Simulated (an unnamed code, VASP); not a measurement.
# SiC (Moissanite) in two plane-wave programs, part 3 of 3

Aim: how closely do two programs agree when they are given the same cell, functional and k mesh? The cell is taken from a series of VASP runs on this material, whose earlier steps may have relaxed, scaled or displaced it; both programs get it as it stands.

VASP 6.6.1 and the unnamed code.

So far: The structure; the unnamed code: zone-centre phonons, LDA; VASP: zone-centre phonons, LDA; Side by side.

**5. VASP: relaxation of cell and atoms, PBEsol with D3(BJ)**

Level of this step: PBEsol with D3(BJ); plane waves and PAW (Si, C) (VASP).

The relaxed volume is the usual yardstick between codes: its relative difference is about their pressure difference at one cell divided by the bulk modulus. The cell compared in this pair holds 40.72 Å³, against 40.65 Å³ for the pair before.

INCAR reads:

```
SYSTEM = SiC
PREC = Accurate
ENCUT = 520
EDIFF = 1E-07
NELM = 100
ISMEAR = 0
SIGMA = 0.03
LREAL = .FALSE.
ALGO = Normal
GGA = PS
IVDW = 12
NBANDS = 14
LORBIT = 11
LWAVE = .FALSE.
LCHARG = .FALSE.
KPAR = 8
IBRION = 2
NSW = 50
ISIF = 3
EDIFFG = -0.002
```

POSCAR reads:

```
SiC
1.0
    3.0601711956      0.0000000000      0.0000000000
   -1.5300855978      2.6501859953      0.0000000000
    0.0000000000      0.0000000000      5.0210700615
Si C
2 2
Direct
    0.6666666667      0.3333333333      0.5046006643
    0.3333333333      0.6666666667      0.0046006643
    0.6666666667      0.3333333333      0.8803993357
    0.3333333333      0.6666666667      0.3803993357
```

KPOINTS reads:

```
Automatic mesh
0
Gamma
12 12 6
0 0 0
```

PAW data sets: Si and C (PBE family, release 64).

The run is started by

```console
> mpirun -np 8 vasp_std
```

Numbers of over 12 decimals in the logs are rounded to 6 here.

The program printed:

```text
[banner, memory and clock lines left out]
running    8 mpi-ranks, on    1 nodes
[...]
[... a notice as in an earlier step ...]

|                                                                             |
|               ----> ADVICE to this user running VASP <----                  |
|                                                                             |
|     You enforced a specific xc type in the INCAR file but a different       |
|     [... a line on the potential file left out ...]
|     I HOPE YOU KNOW WHAT YOU ARE DOING!                                     |
|                                                                             |

 LDA part: xc-table for (Slater+PW92), standard interpolation
 POSCAR, INCAR and KPOINTS ok, starting setup
[...]
entering main loop
       N       E                     dE             d eps       ncg     rms          rms(c)
DAV:   1     0.284265628586E+02    0.28427E+02   -0.73446E+03  2128   0.103E+03
DAV:   2    -0.326729059878E+02   -0.61099E+02   -0.55580E+02  2896   0.172E+02
DAV:   3    -0.354874669096E+02   -0.28146E+01   -0.28003E+01  2962   0.353E+01
DAV:   4    -0.355132551613E+02   -0.25788E-01   -0.25784E-01  2338   0.404E+00
[...]
DAV:  12    -0.318135313196E+02   -0.21703E-06   -0.23241E-06  2650   0.105E-02    0.289E-03
DAV:  13    -0.318135314567E+02   -0.13711E-06   -0.31962E-07  2736   0.342E-03    0.180E-03
DAV:  14    -0.318135314481E+02    0.85711E-08   -0.12133E-08  1412   0.854E-04
   1 F= -.32797417E+02 E0= -.32797417E+02  d E =-.327974E+02
[...]
reached required accuracy - stopping structural energy minimisation
```

OUTCAR, selected parts (step 5):

```text
 Edisp (eV)   -0.98389

  Total       0.00455     0.00455     0.00354    -0.00000     0.00000     0.00000
  in kB       0.17905     0.17905     0.13932    -0.00000     0.00000     0.00000
  external pressure =        0.17 kB  Pullay stress =        0.00 kB

 POSITION                                       TOTAL-FORCE (eV/Angst)
 -----------------------------------------------------------------------------------
      1.53009      0.88340      2.53364         0.000000     -0.000000      0.000241
     -0.00000      1.76679      0.02310        -0.000000      0.000000      0.000241
      1.53009      0.88340      4.42055        -0.000000     -0.000000     -0.000241
     -0.00000      1.76679      1.91001        -0.000000     -0.000000     -0.000241
 -----------------------------------------------------------------------------------
    total drift:                               -0.000000      0.000000     -0.000091

  FREE ENERGIE OF THE ION-ELECTRON SYSTEM (eV)
  ---------------------------------------------------
  free  energy   TOTEN  =       -32.7974172526 eV

  energy  without entropy=      -32.7974172526  energy(sigma->0) =      -32.79741725

 reached required accuracy - stopping structural energy minimisation

[... 1 part as in an earlier step ...]

[... 2 further parts left out ...]
[key lines of the parts left out:]
E-fermi :   8.5702
```

The gap is read on the k-mesh alone, so it is an upper bound where the band edges lie off the mesh. The PAW data sets were made with PBE, which is usual practice but a small mismatch for other functionals. The run keeps the 12 symmetry operations of its start, so it cannot find a distortion of lower symmetry.

**6. The unnamed code: relaxation of cell and atoms, PBEsol with D3(BJ)**

The same cell, functional, mesh and smearing now go to the unnamed code, which takes its cutoff from its data sets.

The cell is taken from a series of VASP runs on this material, whose earlier steps may have relaxed, scaled or displaced it; both programs get it as it stands.

input.yaml reads:

```yaml
crystal:
  lattice:
    - [3.0601711956, 0.0, 0.0]
    - [-1.5300855978, 2.6501859953, 0.0]
    - [0.0, 0.0, 5.0210700615]
  atoms:
    - { symbol: Si, position: [0.6666666667, 0.3333333333, 0.5046006643] }
    - { symbol: Si, position: [0.3333333333, 0.6666666667, 0.0046006643] }
    - { symbol: C, position: [0.6666666667, 0.3333333333, 0.8803993357] }
    - { symbol: C, position: [0.3333333333, 0.6666666667, 0.3803993357] }
hamiltonian:
  xc: pbesol
  pseudopotentials: { kind: paw }
  dispersion: d3bj
kpoints:
  mp_grid: { grid: [12, 12, 6] }
scf:
  occupations: { method: gaussian, width: 0.03 }
relax:
  f_tol: 0.01
  max_steps: 60
  cell: { stress_tol: 0.05 }
output:
  forces: true
  stress: true
  write_density: true
  write_potential: true
  elf: true
  volumetric_format: npy
```

The run is started by

```console
> dft run input.yaml --threads 4 --pin off --max-ram 9216MiB --backend cpu --events-out ev --progress --plain --runs-dir out
```

The program printed:

```text
[...]
Crystal: 4 atoms, lattice volume = 40.721 Å³
Basis set: ecut = 420 eV, 785 PW (Γ), exchange–correlation on 48×48×72 points (8 copies of the dense FFT grid, shifted against one another)
Bands: 12, of which v1, the nominal top of the filled ones, is band 8 counted from 1 (7 counted from 0)
Symmetry: 12 space group operations
[...]
k-points: 76 of 864 (time reversal used)
[...]
cell:  # Å, volume = 40.6584 Å³
    - [3.058614, 0, 0]
    - [-1.529307, 2.648837, 0]
    - [0, 0, 5.018454]
  atoms:
    - { symbol: Si, position: [0.666667, 0.333333, 0.504597] }
    - { symbol: Si, position: [0.333333, 0.666667, 0.00459736] }
    - { symbol: C, position: [0.666667, 0.333333, 0.880403] }
    - { symbol: C, position: [0.333333, 0.666667, 0.380403] }
[key lines of the parts left out:]
SCF converged after 5 iterations
Free energy (F): -1738.381716 eV
Fermi energy:    10.837524 eV
P = ⅓ Tr σ = -0.0035 GPa (-0.035 kbar)
```

The job ended after 4.3 s (4 threads of Arm Neoverse V1, shared host; peak memory 0.38 GiB; 16 s of CPU time).

**7. Comparison**

What differs besides the data sets and the points named for the pairs above, as far as they apply: both relaxations stop at a tolerance, which leaves soft axes loose, and VASP keeps its plane-wave basis; the unnamed code makes its cores anew for this functional, VASP keeps those of its PBE data sets; VASP leaves aspherical gradient terms in its spheres out (LASPH is not set), the unnamed code keeps them; the unnamed code adds a Pulay correction to the stress that steers its cell, VASP none. Total energies have different zeros and are not compared.

Both answers:

| quantity | unnamed code | VASP | difference |
| --- | --- | --- | --- |
| volume (Å³) | 40.66 | 40.72 | -0.15 % |
| edge a after relaxation, in the typed setting (Å) | 3.059 | 3.060 | -0.05 % |
| edge c after relaxation, in the typed setting (Å) | 5.019 | 5.021 | -0.05 % |

The walks stopped with 0.00 GPa left in the unnamed code and 0.02 GPa in VASP; each walk ends within a tolerance, so the volume difference is uncertain by about these residues over the bulk modulus, most in soft cells.

**8. What came out**

| Property | Result |
| --- | --- |
| r.m.s. difference of the optical zone-centre modes, each program's sorted by frequency (zone-centre phonons, LDA) | 0.60 cm⁻¹ |
| difference in volume (relaxation of cell and atoms, PBEsol with D3(BJ)) | -0.15 % |

The difference in volume is -0.15 % (relaxation of cell and atoms, PBEsol with D3(BJ)), within the 1.2 % picked in this series as the mark of a large difference, as far as the stopping tolerances let one tell. 1 further run of this series is not shown here. How closely two codes agree says nothing of how well the functional describes the real material.

[Lines on the potential files, build, host, timing and source positions are cut from VASP's logs without a mark.]

[Logs are printed without paths, hosts, clocks, repeated set-up lines and the standing remarks that a program may print on its own settings, such as how far it seeks lower states.]

[Hosts, paths, dates, database ids (printed as entryN), source tags and the programs' standing remarks are cut or masked in the printed files.]
